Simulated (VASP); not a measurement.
# PW (Pnma) in VASP: a series of runs

The runs below take PW through single point, with PBEsol.

All numbers are computed with VASP 6.6.1; they aren't measurements. Logs are shortened: lines on timing, memory, paths and dates and some standing lists are left out, and cuts for length are marked.

## 1. The cell of the first run

Symmetry: Pnma, No. 62, orthorhombic system. Conventional cell: a = 5.443 Å, b = 3.025 Å, c = 6.106 Å, α = 90.00°, β = 90.00°, γ = 90.00°. P (site symmetry m) has 6 W at 2.38 to 2.42 Å and 4 P at 2.52 to 3.02 Å within 3.1 Å. W (site symmetry m) has 6 P at 2.38 to 2.42 Å and 6 W at 2.76 to 3.02 Å within 3.1 Å.

## 2. Single point, PBEsol (12.56 Å³/atom)

File INCAR:

```
SYSTEM = PW
PREC     = Accurate       ! precision mode
ENCUT    = 520            ! plane-wave cutoff, eV
EDIFF    = 1E-6           ! SCF threshold, eV
ISMEAR   = 0              ! smearing method
SIGMA    = 0.1            ! smearing width, eV
LREAL    = .FALSE.        ! projectors in reciprocal space
LASPH    = .TRUE.         ! aspherical terms in the spheres
NELM     = 60             ! most SCF steps
ALGO     = Normal         ! electronic algorithm
ISIF     = 2              ! what is computed and relaxed
LWAVE    = .FALSE.        ! write WAVECAR
LCHARG   = .FALSE.        ! write CHGCAR
GGA      = PS             ! functional
NBANDS   = 48             ! bands
```

File KPOINTS:

```
regular mesh
0
G
  6 12 6
  0 0 0
```

File POSCAR:

```
PW
1.0
    5.4425722727      0.0000000000      0.0000000000
    0.0000000000      3.0246455796      0.0000000000
    0.0000000000      0.0000000000      6.1061352946
P W
4 4
Direct
    0.8271012867      0.7500000000      0.5581378787
    0.1728987133      0.2500000000      0.4418621213
    0.6728987133      0.2500000000      0.0581378787
    0.3271012867      0.7500000000      0.9418621213
   -0.0121667103      0.7500000000      0.1883968241
    0.0121667103      0.2500000000      0.8116031759
    0.5121667103      0.2500000000      0.6883968241
    0.4878332897      0.7500000000      0.3116031759
```

Potentials or basis: VASP PAW PBE potentials, release 64 (P, W_sv).

Started as:

```bash
$ cat potpaw_PBE.64/P/POTCAR potpaw_PBE.64/W_sv/POTCAR > POTCAR
$ mpirun -np 1 vasp_std > vasp.out
```

OUTCAR:

```text
SYSTEM = PW
   PREC = Accurate
   ENCUT = 520
   EDIFF = 1E-6
   ISMEAR = 0
   LREAL = .FALSE.
   LASPH = .TRUE.
   NELM = 60
   ISIF = 2
   GGA = PS

 ion  position               nearest neighbor table
   1  0.827  0.750  0.558-   8 2.38   6 2.39   6 2.39   7 2.42   7 2.42   5 2.42   2 2.52   2 2.52

   2  0.173  0.250  0.442-   7 2.38   5 2.39   5 2.39   8 2.42   8 2.42   6 2.42   1 2.52   1 2.52

   3  0.673  0.250  0.058-   6 2.38   8 2.39   8 2.39   5 2.42   5 2.42   7 2.42   4 2.52   4 2.52

   4  0.327  0.750  0.942-   5 2.38   7 2.39   7 2.39   6 2.42   6 2.42   8 2.42   3 2.52   3 2.52

   5  0.988  0.750  0.188-   4 2.38   2 2.39   2 2.39   3 2.42   3 2.42   1 2.42   6 2.76   6 2.76
                             8 2.82   8 2.82
   6  0.012  0.250  0.812-   3 2.38   1 2.39   1 2.39   4 2.42   4 2.42   2 2.42   5 2.76   5 2.76
                             7 2.82   7 2.82
   7  0.512  0.250  0.688-   2 2.38   4 2.39   4 2.39   1 2.42   1 2.42   3 2.42   8 2.76   8 2.76
                             6 2.82   6 2.82
   8  0.488  0.750  0.312-   1 2.38   3 2.39   3 2.39   2 2.42   2 2.42   4 2.42   7 2.76   7 2.76
                             5 2.82   5 2.82

  LATTYP: Found a simple orthorhombic cell.
 ALAT       =     3.0246455796
 B/A-ratio  =     1.7994082710
 C/A-ratio  =     2.0187936517

  Lattice vectors:

 A1 = (   0.0000000000,  -3.0246455796,   0.0000000000)
 A2 = (   5.4425722727,   0.0000000000,   0.0000000000)
 A3 = (   0.0000000000,   0.0000000000,   6.1061352946)

Analysis of symmetry for initial positions (statically):
=====================================================================
 Subroutine PRICEL returns:
 Original cell was already a primitive cell.

 Routine SETGRP: Setting up the symmetry group for a
 simple orthorhombic supercell.

 Subroutine GETGRP returns: Found  8 space group operations
 (whereof  2 operations were pure point group operations)
 out of a pool of  8 trial point group operations.

The static configuration has the point symmetry S_2 .
 The point group associated with its full space group is D_2h.

Analysis of symmetry for dynamics (positions and initial velocities):
=====================================================================
 Subroutine PRICEL returns:
 Original cell was already a primitive cell.

 Routine SETGRP: Setting up the symmetry group for a
 simple orthorhombic supercell.

 Subroutine GETGRP returns: Found  8 space group operations
 (whereof  2 operations were pure point group operations)
 out of a pool of  8 trial point group operations.

[... 120 lines left out ...]
   ISYM   =      2    0-nonsym 1-usesym 2-fastsym
   POTIM  = 0.5000    time-step for ionic-motion
   TEBEG  =    0.0;   TEEND  =   0.0 temperature during run
   PSTRESS=    0.0 pullay stress
   NELECT =      76.0000    total number of electrons
   NUPDOWN=      -1.0000    fix difference up-down
   EMIN   =  10.00;   EMAX   =-10.00  energy-range for DOS
   EFERMI =   0.00;   METHOD = LEGACY
   ISMEAR =     0;   SIGMA  =   0.10  broadening in eV -4-tet -1-fermi 0-gaus
   EFERMI_NEDOS =   21; number of points for ismear=-14 and -15
   IALGO  =     38    algorithm
   IMIX   =      4    mixing-type and parameters
     AMIX     =   0.40;   BMIX     =  1.00
     AMIX_MAG =   1.60;   BMIX_MAG =  1.00
  volume/ion in A,a.u.               =      12.56        84.79
  Fermi-wavevector in a.u.,A,eV,Ry     =   1.491412  2.818360 30.263575  2.224310
  Thomas-Fermi vector in A             =   2.604070
   LORBIT       =      0    0 simple, 1 ext, 2 COOP (PROOUT), +10 PAW based schemes
   GGA     = PS    functional components
   LHFCALC =     F    Hartree Fock is set to
   AEXX    =    0.0000 exact exchange contribution
   IVDW    =     0    specifies the selected vdW correction
   LEPSILON=     F    determine dielectric tensor
   LRPA    =     F    only Hartree local field effects (RPA)
 non-spin polarized calculation
 Gauss-broadening in eV      SIGMA  =   0.10
  energy-cutoff  :      520.00
  volume of cell :      100.52
 maximum number of plane-waves:      2730
   NGX = 21   NGY = 11   NGZ = 23

 number of electron      75.9999996 magnetization

 Free energy of the ion-electron system (eV)
  ---------------------------------------------------
  ext. energy  EPLUGINS =         0.00000000
  ---------------------------------------------------
  free energy    TOTEN  =       -80.38147487 eV

  energy without entropy =      -80.36549849  energy(sigma->0) =      -80.37348668

 E-fermi :  13.5043     XC(G=0): -13.5978

 val. band max:       13.4859283579   @ k =   0.0000   0.2500   0.1667
 cond. band min:      13.5079782406   @ k =   0.0000   0.3333   0.1667
 fundamental gap:      0.0220498827
 Fermi energy:        13.5043096368

 k-point     1 :       0.0000    0.0000    0.0000
  band No.  band energies     occupation
      1     -60.5081      2.00000
      2     -60.4635      2.00000
      3     -60.4498      2.00000
      4     -60.4055      2.00000
      5     -25.3565      2.00000
      6     -25.2867      2.00000
[... 1213 lines left out ...]
     47      17.6588      0.00000
     48      17.6588      0.00000

 [... further k-points ...]

------------------------ aborting loop because EDIFF is reached ----------------------------------------

  FORCE on cell =-STRESS in cart. coord.  units (eV):
  Direction    XX          YY          ZZ          XY          YZ          ZX
  --------------------------------------------------------------------------------------
  -------------------------------------------------------------------------------------
  Total       25.6351144     25.5689987     25.5836863      0.0000000      0.0000000      0.0000000
  in kB      408.6022203    407.5483913    407.7824991      0.0000000      0.0000000      0.0000000
  external PRESSURE =     407.9777036 kB  Pullay stress =       0.0000000 kB

 VOLUME and BASIS-vectors are now :
 -----------------------------------------------------------------------------
  energy-cutoff  :      520.00
  volume of cell :      100.52
      direct lattice vectors                 reciprocal lattice vectors
     5.442572273  0.000000000  0.000000000     0.183736651  0.000000000  0.000000000
     0.000000000  3.024645580  0.000000000     0.000000000  0.330617249  0.000000000
     0.000000000  0.000000000  6.106135295     0.000000000  0.000000000  0.163769709

 POSITION                                       TOTAL-FORCE (eV/Angst)
 -----------------------------------------------------------------------------------
      4.50156      2.26848      3.40807         0.015662     -0.000000     -0.002062
      0.94101      0.75616      2.69807        -0.015662     -0.000000      0.002062
      3.66230      0.75616      0.35500        -0.015662     -0.000000     -0.002062
      1.78027      2.26848      5.75114         0.015662     -0.000000      0.002062
      5.37635      2.26848      1.15038        -0.000185     -0.000000      0.014224
      0.06622      0.75616      4.95576         0.000185      0.000000     -0.014224
      2.78750      0.75616      4.20344         0.000185     -0.000000      0.014224
      2.65507      2.26848      1.90269        -0.000185      0.000000     -0.014224
 -----------------------------------------------------------------------------------
    total drift:                                0.000000     -0.000000     -0.000000

  FREE ENERGIE OF THE ION-ELECTRON SYSTEM (eV)
  ---------------------------------------------------
  free  energy   TOTEN  =       -80.3814748677 eV

  energy  without entropy=      -80.3654984929  energy(sigma->0) =      -80.37348668
```

OSZICAR:

```text
N       E                     dE             d eps       ncg     rms          rms(c)
DAV:   1     0.911410702712E+03    0.91141E+03   -0.41846E+04 10752   0.176E+03
DAV:   2    -0.160203603109E+02   -0.92743E+03   -0.90046E+03 10936   0.542E+02
DAV:   3    -0.814174808082E+02   -0.65397E+02   -0.62618E+02 12848   0.131E+02
DAV:   4    -0.832934875717E+02   -0.18760E+01   -0.18444E+01 13176   0.203E+01
DAV:   5    -0.833226411250E+02   -0.29154E-01   -0.29102E-01 12800   0.274E+00    0.641E+01
DAV:   6    -0.807876518721E+02    0.25350E+01   -0.78041E+00 13440   0.147E+01    0.274E+01
DAV:   7    -0.804145500587E+02    0.37310E+00   -0.81971E-01 12624   0.455E+00    0.625E+00
DAV:   8    -0.803844785923E+02    0.30071E-01   -0.82570E-02 13104   0.149E+00    0.522E-01
DAV:   9    -0.803817404633E+02    0.27381E-02   -0.64022E-03 12560   0.468E-01    0.262E-01
DAV:  10    -0.803814657723E+02    0.27469E-03   -0.14685E-03 13632   0.201E-01    0.124E-01
DAV:  11    -0.803814701468E+02   -0.43745E-05   -0.69723E-05 13520   0.421E-02    0.615E-02
DAV:  12    -0.803814752361E+02   -0.50893E-05   -0.10284E-05 12976   0.227E-02    0.111E-02
DAV:  13    -0.803814748677E+02    0.36840E-06   -0.16252E-06  7752   0.791E-03
   1 F= -.80381475E+02 E0= -.80373487E+02  d E =-.159764E-01
```

It took 2.6 min on 1 thread of Intel Xeon 6975P-C (Granite Rapids), shared host; peak memory 0.48 GiB.

What came out:

```
Free energy            : -80.3815 eV
Pressure               : 40.8 GPa
Largest force          : 0.016 eV/Å
Band gap on the k mesh : zero (bands 38 and 39 overlap by 1.77 eV)
```

Forces on the atoms (eV/Å):
```
P    0.016  0.000 -0.002
P   -0.016  0.000  0.002
P   -0.016  0.000 -0.002
P    0.016  0.000  0.002
W    0.000  0.000  0.014
W    0.000  0.000 -0.014
W    0.000  0.000  0.014
W    0.000  0.000 -0.014
```

Levels at points of the mesh, in eV from the Fermi level:
| k point | band 35 | band 36 | band 37 | band 38 | band 39 | band 40 | band 41 | band 42 |
| --- | --- | --- | --- | --- | --- | --- | --- | --- |
| (0.00, 0.00, 0.00) | -1.39 | -1.28 | -1.17 | -0.55 | -0.05 | 0.80 | 1.07 | 1.49 |
| (0.50, 0.00, 0.00) | -1.86 | -1.86 | -0.29 | -0.29 | 1.00 | 1.00 | 1.71 | 1.71 |
| (0.00, 0.50, 0.00) | -2.74 | -2.74 | -0.49 | -0.49 | -0.11 | -0.11 | 3.14 | 3.14 |
| (0.50, 0.50, 0.00) | -2.76 | -2.76 | 1.11 | 1.11 | 1.11 | 1.11 | 3.34 | 3.34 |
| (0.00, 0.00, 0.50) | -2.24 | -2.24 | -1.50 | -1.50 | -0.07 | -0.07 | 1.51 | 1.51 |
| (0.50, 0.00, 0.50) | -2.15 | -2.15 | -0.55 | -0.55 | 0.46 | 0.46 | 0.94 | 0.94 |
| (0.00, 0.50, 0.50) | -2.05 | -2.05 | -1.08 | -1.08 | 0.68 | 0.68 | 2.63 | 2.63 |
| (0.50, 0.50, 0.50) | -2.47 | -2.47 | 0.22 | 0.22 | 0.22 | 0.22 | 2.49 | 2.49 |

Caveat: the cell stands under pressure; the PAW data sets were made with another functional, which shifts forces and pressure a little; spin-orbit coupling is left out, which moves the levels of the heavy elements.

## 3. Single point, PBEsol (12.99 Å³/atom)

This run uses another cell than the first one, of 12.99 Å³/atom.

File INCAR:

```
SYSTEM = PW
ALGO = Normal ; EDIFF = 1E-7
ENCUT = 520 ; GGA = PS
ISIF = 2 ; ISMEAR = 0
LASPH = .TRUE. ; LCHARG = .FALSE.
LREAL = .FALSE. ; LWAVE = .FALSE.
NBANDS = 48 ; NELM = 80
PREC = Accurate ; SIGMA = 0.1
```

File KPOINTS:

```
k-points
0
G
  6 12 6
  0 0 0
```

File POSCAR:

```
PW
1.0
    5.5067015908      0.0000000000      0.0000000000
    0.0000000000      3.0761090676      0.0000000000
    0.0000000000      0.0000000000      6.1363562894
P W
4 4
Direct
    0.8250594815      0.7500000000      0.5598238279
    0.1749405185      0.2500000000      0.4401761721
    0.6749405185      0.2500000000      0.0598238279
    0.3250594815      0.7500000000      0.9401761721
   -0.0125200104      0.7500000000      0.1884398793
    0.0125200104      0.2500000000      0.8115601207
    0.5125200104      0.2500000000      0.6884398793
    0.4874799896      0.7500000000      0.3115601207
```

Potentials or basis: VASP PAW PBE potentials, release 64 (P, W_sv).

Started as:

```bash
$ cat potpaw_PBE.64/P/POTCAR potpaw_PBE.64/W_sv/POTCAR > POTCAR
$ mpirun -np 1 vasp_std > vasp.out
```

OUTCAR:

```text
SYSTEM = PW
   EDIFF = 1E-7
   ENCUT = 520
   GGA = PS
   ISIF = 2
   ISMEAR = 0
   LASPH = .TRUE.
   LREAL = .FALSE.
   NELM = 80
   PREC = Accurate

 ion  position               nearest neighbor table
   1  0.825  0.750  0.560-   8 2.40   6 2.41   6 2.41   7 2.44   7 2.44   5 2.45   2 2.57   2 2.57

   2  0.175  0.250  0.440-   7 2.40   5 2.41   5 2.41   8 2.44   8 2.44   6 2.45   1 2.57   1 2.57

   3  0.675  0.250  0.060-   6 2.40   8 2.41   8 2.41   5 2.44   5 2.44   7 2.45   4 2.57   4 2.57

   4  0.325  0.750  0.940-   5 2.40   7 2.41   7 2.41   6 2.44   6 2.44   8 2.45   3 2.57   3 2.57

   5  0.987  0.750  0.188-   4 2.40   2 2.41   2 2.41   3 2.44   3 2.44   1 2.45   6 2.78   6 2.78
                             8 2.86   8 2.86
   6  0.013  0.250  0.812-   3 2.40   1 2.41   1 2.41   4 2.44   4 2.44   2 2.45   5 2.78   5 2.78
                             7 2.86   7 2.86
   7  0.513  0.250  0.688-   2 2.40   4 2.41   4 2.41   1 2.44   1 2.44   3 2.45   8 2.78   8 2.78
                             6 2.86   6 2.86
   8  0.487  0.750  0.312-   1 2.40   3 2.41   3 2.41   2 2.44   2 2.44   4 2.45   7 2.78   7 2.78
                             5 2.86   5 2.86

  LATTYP: Found a simple orthorhombic cell.
 ALAT       =     3.0761090676
 B/A-ratio  =     1.7901516070
 C/A-ratio  =     1.9948435360

  Lattice vectors:

 A1 = (   0.0000000000,  -3.0761090676,   0.0000000000)
 A2 = (   5.5067015908,   0.0000000000,   0.0000000000)
 A3 = (   0.0000000000,   0.0000000000,   6.1363562894)

Analysis of symmetry for initial positions (statically):
=====================================================================
 Subroutine PRICEL returns:
 Original cell was already a primitive cell.

 Routine SETGRP: Setting up the symmetry group for a
 simple orthorhombic supercell.

 Subroutine GETGRP returns: Found  8 space group operations
 (whereof  2 operations were pure point group operations)
 out of a pool of  8 trial point group operations.

The static configuration has the point symmetry S_2 .
 The point group associated with its full space group is D_2h.

[... 150 lines left out ...]
   GGA     = PS    functional components
   LHFCALC =     F    Hartree Fock is set to
   AEXX    =    0.0000 exact exchange contribution
   IVDW    =     0    specifies the selected vdW correction
   LEPSILON=     F    determine dielectric tensor
   LRPA    =     F    only Hartree local field effects (RPA)
 non-spin polarized calculation
 Gauss-broadening in eV      SIGMA  =   0.10
  energy-cutoff  :      520.00
  volume of cell :      103.95
 maximum number of plane-waves:      2824
 NGX is ok and might be reduce to    42
   NGX = 21   NGY = 11   NGZ = 23

 number of electron      76.0000001 magnetization

 Free energy of the ion-electron system (eV)
  ---------------------------------------------------
  ext. energy  EPLUGINS =         0.00000000
  ---------------------------------------------------
  free energy    TOTEN  =       -81.11509143 eV

  energy without entropy =      -81.09989786  energy(sigma->0) =      -81.10749465

 E-fermi :  12.9668     XC(G=0): -13.4178

 val. band max:       12.9642097754   @ k =   0.3333   0.5000   0.3333
 cond. band min:      12.9820738223   @ k =   0.0000   0.3333   0.1667
 fundamental gap:      0.0178640469
 Fermi energy:        12.9668026705

 k-point     1 :       0.0000    0.0000    0.0000
  band No.  band energies     occupation
      1     -61.1037      2.00000
      2     -61.0654      2.00000
      3     -61.0519      2.00000
      4     -61.0140      2.00000
      5     -25.8765      2.00000
      6     -25.8050      2.00000
[... 1213 lines left out ...]
     47      16.9277      0.00000
     48      16.9277      0.00000

 [... further k-points ...]

------------------------ aborting loop because EDIFF is reached ----------------------------------------

  FORCE on cell =-STRESS in cart. coord.  units (eV):
  Direction    XX          YY          ZZ          XY          YZ          ZX
  --------------------------------------------------------------------------------------
  -------------------------------------------------------------------------------------
  Total       18.2334053     18.1592512     18.1731844     -0.0000000      0.0000000      0.0000000
  in kB      281.0441355    279.9011478    280.1159094     -0.0000000      0.0000000      0.0000000
  external PRESSURE =     280.3537309 kB  Pullay stress =       0.0000000 kB

 VOLUME and BASIS-vectors are now :
 -----------------------------------------------------------------------------
  energy-cutoff  :      520.00
  volume of cell :      103.95
      direct lattice vectors                 reciprocal lattice vectors
     5.506701591  0.000000000  0.000000000     0.181596911  0.000000000  0.000000000
     0.000000000  3.076109068  0.000000000     0.000000000  0.325086002  0.000000000
     0.000000000  0.000000000  6.136356289     0.000000000  0.000000000  0.162963158

 POSITION                                       TOTAL-FORCE (eV/Angst)
 -----------------------------------------------------------------------------------
      4.54336      2.30708      3.43528         0.014856     -0.000000      0.001233
      0.96335      0.76903      2.70108        -0.014856     -0.000000     -0.001233
      3.71670      0.76903      0.36710        -0.014856     -0.000000      0.001233
      1.79001      2.30708      5.76926         0.014856     -0.000000     -0.001233
      5.43776      2.30708      1.15633        -0.000251     -0.000000      0.011533
      0.06894      0.76903      4.98002         0.000251      0.000000     -0.011533
      2.82229      0.76903      4.22451         0.000251     -0.000000      0.011533
      2.68441      2.30708      1.91184        -0.000251     -0.000000     -0.011533
 -----------------------------------------------------------------------------------
    total drift:                               -0.000000      0.000000     -0.000000

  FREE ENERGIE OF THE ION-ELECTRON SYSTEM (eV)
  ---------------------------------------------------
  free  energy   TOTEN  =       -81.1150914335 eV

  energy  without entropy=      -81.0998978572  energy(sigma->0) =      -81.10749465
```

stdout:

```text
POSCAR found type information on POSCAR P W
 POSCAR found :  2 types and       8 ions
 scaLAPACK will be used
 -----------------------------------------------------------------------------
|                                                                             |
|                                                                             |
|     You enforced a specific xc type in the INCAR file but a different       |
|     I HOPE YOU KNOW WHAT YOU ARE DOING!                                     |
|                                                                             |
 -----------------------------------------------------------------------------

 LDA part: xc-table for (Slater+PW92), standard interpolation
 POSCAR, INCAR and KPOINTS ok, starting setup
 FFT: planning ... GRIDC
 FFT: planning ... GRID_SOFT
 FFT: planning ... GRID
 WAVECAR not read
 entering main loop
```

Wall time 3 min (1 thread of Intel Xeon 6975P-C (Granite Rapids), shared host); peak memory 0.5 GiB.

Results:

```
Free energy            : -81.1151 eV
Pressure               : 28.0 GPa
Largest force          : 0.015 eV/Å
Band gap on the k mesh : zero (bands 38 and 39 overlap by 1.68 eV)
```

Forces on the atoms (eV/Å):
```
P    0.015  0.000  0.001
P   -0.015  0.000 -0.001
P   -0.015  0.000  0.001
P    0.015  0.000 -0.001
W    0.000  0.000  0.012
W    0.000  0.000 -0.012
W    0.000  0.000  0.012
W    0.000  0.000 -0.012
```

Stress tensor (GPa, compression positive):
```
28.10  0.00  0.00
 0.00 27.99  0.00
 0.00  0.00 28.01
```

Caveat: the cell stands under pressure; the PAW data sets were made with another functional, which shifts forces and pressure a little; spin-orbit coupling is left out, which moves the levels of the heavy elements.

[end of part 1 of 2]

The gap in the log of VASP goes by the Fermi energy; the results here count the filled bands.